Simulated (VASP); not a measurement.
# K16LiPt8C16 (a cell with a defect) in VASP: single point with HSE06

Aim: the single point of K16LiPt8C16 (a cell with a defect) with HSE06.

All numbers are computed with VASP 6.6.1; they aren't measurements. Logs are shortened: lines on timing, memory, paths and dates and some standing lists are left out, and cuts for length are marked.

### Step 1. The cell of the first run

The cell holds a defect, 41 atoms: a = 10.197 Å, b = 10.197 Å, c = 10.382 Å, α = 90.00°, β = 90.00°, γ = 120.00°.

### Step 2. Single point, HSE06

Input file POSCAR:

```
K16LiPt8C16
1.0
   10.1972583600      0.0000000600      0.0000000000
   -5.0986292300      8.8310847600      0.0000000000
    0.0000000000      0.0000000000     10.3823913100
K Pt C Li
16 8 16 1
Direct
    0.1754147900      0.3421596000      0.3888034500
    0.3449763100      0.1911828100      0.0717555500
    0.1620578600      0.3439995200      0.8867113100
    0.3396919200      0.1809110300      0.6489852000
    0.1380413000      0.7776751300      0.3978656400
    0.3280180200      0.6686714200      0.1210792900
    0.1684396800      0.8383661600      0.8876567000
    0.3375846500      0.6697390500      0.6284532900
    0.6653306900      0.3420844700      0.3887833800
    0.8281896500      0.1578227200      0.1168545900
    0.6804406700      0.3441267000      0.8867002300
    0.8366581500      0.1748224500      0.6232685300
    0.6748014200      0.8509853200      0.3892245500
    0.8392983800      0.6687563500      0.1210476800
    0.6681022000      0.8377066300      0.8881505400
    0.8304407200      0.6696014300      0.6284259800
    0.0383681700      0.0096991200      0.2467684200
    0.0003701200      0.0066586600      0.7461344600
   -0.0145894300      0.4722208000      0.2495932800
    0.0053359000      0.5122771200      0.7494825700
    0.4698035000      0.0095634000      0.2470507500
    0.5048510400      0.0067970100      0.7464088000
    0.5084386900      0.5181227500      0.2664936500
    0.5016468500      0.5050346000      0.7670699700
    0.0540537200      0.0147893100      0.4387657100
    0.0049862800      0.0042481200      0.0579820100
    0.0040098600      0.0083971500      0.9371474100
    0.0202545300      0.0078239100      0.5561283100
   -0.0168706500      0.4677154600      0.4410315700
   -0.0027654900      0.4959030000      0.0603209200
    0.0036886600      0.5088821100      0.9401843300
   -0.0039998600      0.4935771200      0.5596774200
    0.4591436500      0.0148500500      0.4390524800
    0.4978378300      0.0041429600      0.0582697100
    0.5029350900      0.0084248200      0.9374318500
    0.4861135000      0.0079729100      0.5564011900
    0.5055997400      0.5126049200      0.4563640500
    0.5093436500      0.5200451700      0.0768038800
    0.5043034500      0.5101947900      0.9566562700
    0.5036328100      0.5088983600      0.5768612200
    0.2917839000      0.0852299600      0.3570488500
```

Input file INCAR.step1:

```
SYSTEM = K16LiPt8C16
PREC = Accurate ; ENCUT = 520
EDIFF = 1E-5 ; ISMEAR = 0
SIGMA = 0.01 ; LREAL = Auto
LASPH = .True. ; NELM = 60
ALGO = Normal ; ISIF = 2
LWAVE = .True. ; LCHARG = .False.
NBANDS = 172 ; GGA = PE
NELECT = 290.0 ; LUSENCCL = .False.
```

Input file INCAR.step2:

```
SYSTEM = K16LiPt8C16
PREC = Accurate ; ENCUT = 520
EDIFF = 1E-6 ; ISMEAR = 0
SIGMA = 0.01 ; LREAL = Auto
LASPH = .True. ; NELM = 60
ALGO = Normal ; ISIF = 2
LWAVE = .False. ; LCHARG = .False.
GGA = PE ; LHFCALC = .True.
HFSCREEN = 0.2079 ; PRECFOCK = Fast
NBANDS = 172 ; ISTART = 1
NELECT = 290.0 ; LUSENCCL = .False.
```

Input file KPOINTS:

```
regular mesh
0
Gamma
  1 1 1
  0 0 0
```

Potentials or basis: VASP PAW PBE potentials, release 64 (K_sv, Pt, C, Li_sv).

On the command line:

```bash
$ cat potpaw_PBE.64/K_sv/POTCAR potpaw_PBE.64/Pt/POTCAR potpaw_PBE.64/C/POTCAR potpaw_PBE.64/Li_sv/POTCAR > POTCAR
$ cp INCAR.step1 INCAR
$ mpirun -np 1 vasp_gam > vasp.out
$ cp INCAR.step2 INCAR
$ mpirun -np 1 vasp_gam > vasp.out
```

OUTCAR:

```text
SYSTEM = K16LiPt8C16
   PREC = Accurate
   ENCUT = 520
   EDIFF = 1E-6
   ISMEAR = 0
   LREAL = Auto
   LASPH = .True.
   NELM = 60
   ISIF = 2
   GGA = PE
   LHFCALC = .True.
   HFSCREEN = 0.2079
   PRECFOCK = Fast
   ISTART = 1
   NELECT = 290.0

 ion  position               nearest neighbor table
   1  0.175  0.342  0.389-  29 2.88  19 3.19  23 3.20  17 3.30
   2  0.345  0.191  0.072-  38 2.90  41 3.11  17 3.27  21 3.27  23 3.52  11 3.53   3 3.54   7 3.66

   3  0.162  0.344  0.887-  31 2.91  20 3.20  24 3.25  18 3.32   2 3.54   6 3.76  10 3.80
   4  0.340  0.181  0.649-  24 3.11  41 3.15  18 3.16  22 3.16
   5  0.138  0.778  0.398-  41 2.75  29 2.77  19 3.11  21 3.39  17 3.39   8 3.65  16 3.65
   6  0.328  0.669  0.121-  23 3.29  21 3.30  19 3.32   3 3.76   7 3.79
   7  0.168  0.838  0.888-  20 3.22  22 3.31  18 3.31   2 3.66  14 3.78   6 3.79
   8  0.338  0.670  0.628-  40 2.94  20 3.19  22 3.22  24 3.24   5 3.65
   9  0.665  0.342  0.389-  29 2.88  19 3.19  23 3.20  21 3.30
  10  0.828  0.158  0.117-  19 3.10  17 3.45  21 3.46  15 3.69   3 3.80  11 3.80
  11  0.680  0.344  0.887-  31 2.91  20 3.20  24 3.25  22 3.32   2 3.53  14 3.76  10 3.80
  12  0.837  0.175  0.623-  32 2.89  18 3.20  22 3.20  20 3.26  13 3.75
  13  0.675  0.851  0.389-  23 3.20  21 3.54  17 3.54  12 3.75
  14  0.839  0.669  0.121-  23 3.29  17 3.29  19 3.32  11 3.76   7 3.78
  15  0.668  0.838  0.888-  24 3.20  22 3.28  18 3.28  10 3.69
  16  0.830  0.670  0.628-  40 2.94  20 3.19  18 3.22  24 3.24   5 3.65
  17  0.038  0.010  0.247-  26 1.99  25 2.00  41 2.57   2 3.27  14 3.29   1 3.30   5 3.39  10 3.45
                            13 3.54
  18  0.000  0.007  0.746-  28 1.98  27 1.98   4 3.16  12 3.20  16 3.22  15 3.28   7 3.31   3 3.32
[... 16 lines left out ...]
  28  0.020  0.008  0.556-  25 1.26  18 1.98
  29  0.983  0.468  0.441-  32 1.25  19 1.99   5 2.77   9 2.88   1 2.88
  30  0.997  0.496  0.060-  31 1.25  19 1.98
  31  0.004  0.509  0.940-  30 1.25  20 1.98  11 2.91   3 2.91
  32  0.996  0.494  0.560-  29 1.25  20 1.98  12 2.89
  33  0.459  0.015  0.439-  36 1.26  21 2.00  41 2.32
  34  0.498  0.004  0.058-  35 1.26  21 1.99
  35  0.503  0.008  0.937-  34 1.26  22 1.98
  36  0.486  0.008  0.556-  33 1.26  22 1.98
  37  0.506  0.513  0.456-  40 1.25  23 1.97
  38  0.509  0.520  0.077-  39 1.25  23 1.97   2 2.90
  39  0.504  0.510  0.957-  38 1.25  24 1.97
  40  0.504  0.509  0.577-  37 1.25  24 1.98  16 2.94   8 2.94
  41  0.292  0.085  0.357-  25 2.32  33 2.32  17 2.57  21 2.57   5 2.75   2 3.11   4 3.15

  LATTYP: Found a hexagonal cell.
 ALAT       =    10.1972583600
 C/A-ratio  =     1.0181551691

  Lattice vectors:

 A1 = (  10.1972583600,   0.0000000600,   0.0000000000)
 A2 = (  -5.0986292300,   8.8310847600,   0.0000000000)
 A3 = (   0.0000000000,   0.0000000000,  10.3823913100)

Analysis of symmetry for initial positions (statically):
=====================================================================
 Subroutine PRICEL returns:
 Original cell was already a primitive cell.

 Routine SETGRP: Setting up the symmetry group for a
 hexagonal supercell.

 Subroutine GETGRP returns: Found  1 space group operations
 (whereof  1 operations were pure point group operations)
 out of a pool of 24 trial point group operations.

The static configuration has the point symmetry C_1 .

Analysis of symmetry for dynamics (positions and initial velocities):
=====================================================================
 Subroutine PRICEL returns:
 Original cell was already a primitive cell.

 Routine SETGRP: Setting up the symmetry group for a
 hexagonal supercell.

 Subroutine GETGRP returns: Found  1 space group operations
 (whereof  1 operations were pure point group operations)
 out of a pool of 24 trial point group operations.

The dynamic configuration has the point symmetry C_1 .

 Subroutine INISYM returns: Found  1 space group operations
 (whereof  1 operations are pure point group operations),
 and found     1 'primitive' translations

----------------------------------------------------------------------------------------

                                     Primitive cell

  volume of cell :     934.9640

  direct lattice vectors                    reciprocal lattice vectors
    10.197258360  0.000000060  0.000000000     0.098065574  0.056618186 -0.000000000
    -5.098629230  8.831084760  0.000000000    -0.000000001  0.113236372  0.000000000
[... 96 lines left out ...]
Automatic generation of k-mesh.
 Grid dimensions read from file:
 generate k-points for:    1    1    1

 Generating k-lattice:

  Cartesian coordinates                     Fractional coordinates (reciprocal lattice)
     0.098065574  0.056618186 -0.000000000     1.000000000  0.000000000  0.000000000
    -0.000000001  0.113236372  0.000000000     0.000000000  1.000000000  0.000000000
     0.000000000 -0.000000000  0.096316925     0.000000000  0.000000000  1.000000000

  Length of vectors
     0.113236372  0.113236372  0.096316925

  Shift w.r.t. Gamma in fractional coordinates (k-lattice)
     0.000000000  0.000000000  0.000000000

 Subroutine IBZKPT returns following result:
 ===========================================

 Found      1 irreducible k-points:

 Following reciprocal coordinates:
            Coordinates               Weight
  0.000000  0.000000  0.000000      1.000000
   k-points           NKPTS =      1   k-points in BZ     NKDIM =      1   number of bands    NBANDS=    172
   number of dos      NEDOS =    301   number of ions     NIONS =     41
   total plane-waves  NPLWV = 512000
   dimension x,y,z NGX =    80 NGY =   80 NGZ =   80
   dimension x,y,z NGXF=   160 NGYF=  160 NGZF=  160
   ions per type =              16   8  16   1
   NGX,Y,Z   is equivalent  to a cutoff of  13.04, 13.04, 12.81 a.u.
   NGXF,Y,Z  is equivalent  to a cutoff of  26.08, 26.08, 25.62 a.u.
 SYSTEM =  K16LiPt8C16
   PREC   = accura    normal or accurate (medium, high low for compatibility)
   ISTART =      1    job   : 0-new  1-cont  2-samecut
   ICHARG =      0    charge: 1-file 2-atom 10-const
   ISPIN  =      1    spin polarized calculation?
   LNONCOLLINEAR =      F non collinear calculations
   LSORBIT =      F    spin-orbit coupling
   LASPH  =      T    aspherical Exc in radial PAW
   ENCUT  =  520.0 eV  38.22 Ry    6.18 a.u.  18.96 18.96 19.30*2*pi/ulx,y,z
   NELM   =     60;   NELMIN=  2; NELMDL=  0     # of ELM steps
   EDIFF  = 0.1E-05   stopping-criterion for ELM
   LREAL  =      T    real-space projection
   EDIFFG = 0.1E-04   stopping-criterion for IOM
   NSW    =      0    number of steps for IOM
   IBRION =     -1    ionic relax: 0-MD 1-quasi-New 2-CG
   NFREE  =      0    steps in history (QN), initial steepest desc. (CG)
   ISIF   =      2    stress and relaxation
   ISYM   =      3    0-nonsym 1-usesym 2-fastsym
   POTIM  = 0.5000    time-step for ionic-motion
   TEBEG  =    0.0;   TEEND  =   0.0 temperature during run
   PSTRESS=    0.0 pullay stress
   NELECT =     290.0000    total number of electrons
   NUPDOWN=      -1.0000    fix difference up-down
   EMIN   =  10.00;   EMAX   =-10.00  energy-range for DOS
   EFERMI =   0.00;   METHOD = LEGACY
   ISMEAR =     0;   SIGMA  =   0.01  broadening in eV -4-tet -1-fermi 0-gaus
   EFERMI_NEDOS =   21; number of points for ismear=-14 and -15
   IALGO  =     38    algorithm
   IMIX   =      1    mixing-type and parameters
     AMIX     =   0.40;   BMIX     =  1.00
     AMIX_MAG =   1.60;   BMIX_MAG =  1.00
  volume/ion in A,a.u.               =      22.80       153.89
  Fermi-wavevector in a.u.,A,eV,Ry     =   1.108177  2.094151 16.708726  1.228057
  Thomas-Fermi vector in A             =   2.244701
   LORBIT       =      0    0 simple, 1 ext, 2 COOP (PROOUT), +10 PAW based schemes
   GGA     = PE    functional components
   LHFCALC =     T    Hartree Fock is set to
   PRECFOCK=fast      Normal, Fast or Accurate (Low or Medium for compatibility)
   ENCUT4O =  -1.0   cutoff for four orbital integrals eV
   NKREDX  =     1    reduce k-point grid by
   NKREDY  =     1    reduce k-point grid by
   NKREDZ  =     1    reduce k-point grid by
   AEXX    =    0.2500 exact exchange contribution
   HFSCREEN=    0.2079 screening length (either q_TF or 0.3 A-1)
   HFSCREENC=   0.2079 screening length for correlation (either q_TF or 0.3 A-1)
   ENCUTFOCK=  -1.0 apply spherical cutoff to Coloumb kernel
   IVDW    =     0    specifies the selected vdW correction
   LEPSILON=     F    determine dielectric tensor
   LRPA    =     F    only Hartree local field effects (RPA)
 non-spin polarized calculation
 Gauss-broadening in eV      SIGMA  =   0.01
  energy-cutoff  :      520.00
  volume of cell :      934.96
 maximum number of plane-waves:     12545
 NGX is ok and might be reduce to    80
  NGX = 40; NGY = 40; NGZ = 40

 number of electron     290.0000000 magnetization

 Free energy of the ion-electron system (eV)
  ---------------------------------------------------
  ext. energy  EPLUGINS =         0.00000000
  ---------------------------------------------------
  free energy    TOTEN  =      -248.43878786 eV

  energy without entropy =     -248.43878786  energy(sigma->0) =     -248.43878786

 E-fermi :   1.3863     XC(G=0):  -6.9199

 val. band max:        1.3091727765   @ k =   0.0000   0.0000   0.0000
 cond. band min:       2.8726205646   @ k =   0.0000   0.0000   0.0000
 fundamental gap:      1.5634477881
 Fermi energy:         1.3862617026

 k-point     1 :       0.0000    0.0000    0.0000
  band No.  band energies     occupation
      1     -48.4812      2.00000
      2     -32.1653      2.00000
      3     -31.6580      2.00000
      4     -31.5636      2.00000
      5     -31.5521      2.00000
      6     -31.5484      2.00000
[... 149 lines left out ...]
    156       4.5782      0.00000
    157       5.1996      0.00000
 [bands above 157 left out]

------------------------ aborting loop because EDIFF is reached ----------------------------------------

  FORCE on cell =-STRESS in cart. coord.  units (eV):
  Direction    XX          YY          ZZ          XY          YZ          ZX
  --------------------------------------------------------------------------------------
  -------------------------------------------------------------------------------------
  Total       -1.0788360      3.3645755     21.7498013     -0.0690180      0.1226685     -0.0089635
  in kB       -1.8487200      5.7656196     37.2709965     -0.1182710      0.2102077     -0.0153600
  external PRESSURE =      13.7292987 kB  Pullay stress =       0.0000000 kB

 VOLUME and BASIS-vectors are now :
 -----------------------------------------------------------------------------
  energy-cutoff  :      520.00
  volume of cell :      934.96
      direct lattice vectors                 reciprocal lattice vectors
    10.197258360  0.000000060  0.000000000     0.098065574  0.056618186 -0.000000000
    -5.098629230  8.831084760  0.000000000    -0.000000001  0.113236372  0.000000000
     0.000000000  0.000000000 10.382391310     0.000000000 -0.000000000  0.096316925

 POSITION                                       TOTAL-FORCE (eV/Angst)
 -----------------------------------------------------------------------------------
      0.04420      3.02164      4.03671         0.000604      0.001898      0.048807
      2.54304      1.68835      0.74499         0.002336      0.005699     -0.046093
     -0.10138      3.03789      9.20618         0.010318     -0.008015      0.053765
      2.54153      1.59764      6.73802         0.001301     -0.000727     -0.032162
     -2.55743      6.86771      4.13080        -0.001974      0.038110      0.042136
     -0.06442      5.90509      1.25709        -0.003278      0.005205     -0.039639
[... 33 lines left out ...]
      2.54099      4.49412      5.98920         0.001190     -0.001745     -1.088813
      2.54084      0.75267      3.70702         0.001260     -0.032850     -0.032197
 -----------------------------------------------------------------------------------
    total drift:                                0.001017      0.042570     -0.037419

  FREE ENERGIE OF THE ION-ELECTRON SYSTEM (eV)
  ---------------------------------------------------
  free  energy   TOTEN  =      -248.4387878592 eV

  energy  without entropy=     -248.4387878592  energy(sigma->0) =     -248.43878786
```

Run time: 6.7 min. Hardware: 1 × NVIDIA H100 80GB with 1 thread of Intel Xeon Platinum 8481C at 2.70GHz (Sapphire Rapids), shared host; peak memory 1.7 GiB.

What came out:

```yaml
Free_energy: -248.4388 eV
Largest_force: 1.133 eV/Å
```

Forces on the atoms (eV/Å):
```
K    0.001  0.002  0.049
K    0.002  0.006 -0.046
K    0.010 -0.008  0.054
K    0.001 -0.001 -0.032
K   -0.002  0.038  0.042
K   -0.003  0.005 -0.040
K   -0.001  0.008  0.052
K   -0.004  0.000 -0.054
K   -0.004  0.003  0.049
K    0.001 -0.029 -0.048
K   -0.010 -0.011  0.057
K   -0.003 -0.018 -0.053
K   -0.002  0.044  0.040
K    0.007  0.005 -0.046
K    0.002  0.008  0.056
K    0.002  0.004 -0.058
Pt  -0.029  0.004  0.073
Pt   0.011 -0.004  0.006
Pt   0.003  0.016  0.002
Pt  -0.001 -0.023 -0.006
Pt   0.029  0.007  0.067
Pt  -0.012 -0.004  0.004
Pt   0.000 -0.009 -0.025
Pt   0.003  0.028 -0.003
C   -0.271 -0.068  1.039
C    0.013  0.034 -1.130
C   -0.047 -0.051  1.107
C    0.272  0.063 -1.074
C    0.005  0.166  1.089
C   -0.001  0.079 -1.105
C    0.002 -0.054  1.105
C    0.003 -0.188 -1.083
C    0.267 -0.069  1.042
C   -0.014  0.038 -1.132
C    0.046 -0.051  1.115
C   -0.274  0.060 -1.074
C   -0.004 -0.008  1.093
C   -0.002 -0.067 -1.099
C    0.003  0.079  1.089
C    0.001 -0.002 -1.089
Li   0.001 -0.033 -0.032
```

Levels at points of the mesh, in eV from the Fermi level:
| k point | band 142 | band 143 | band 144 | band 145 | band 146 | band 147 | band 148 | band 149 |
| --- | --- | --- | --- | --- | --- | --- | --- | --- |
| (0.00, 0.00, 0.00) | -0.18 | -0.18 | -0.09 | -0.08 | 1.49 | 1.60 | 1.68 | 2.57 |

Caveat: the k points lie up to 0.71 Å⁻¹ apart; the cell carries a net charge on a neutralising background, which shifts energy and pressure; the cell is charged against a uniform background, so pressure and absolute levels hang on convention; the cutoff is under 1.25 times the usual one of these potentials, so pressure, stress and relaxed cells hold a basis-set (Pulay) error; the PAW data sets were made with another functional, which shifts forces and pressure a little; spin-orbit coupling is left out, which moves the levels of the heavy elements.
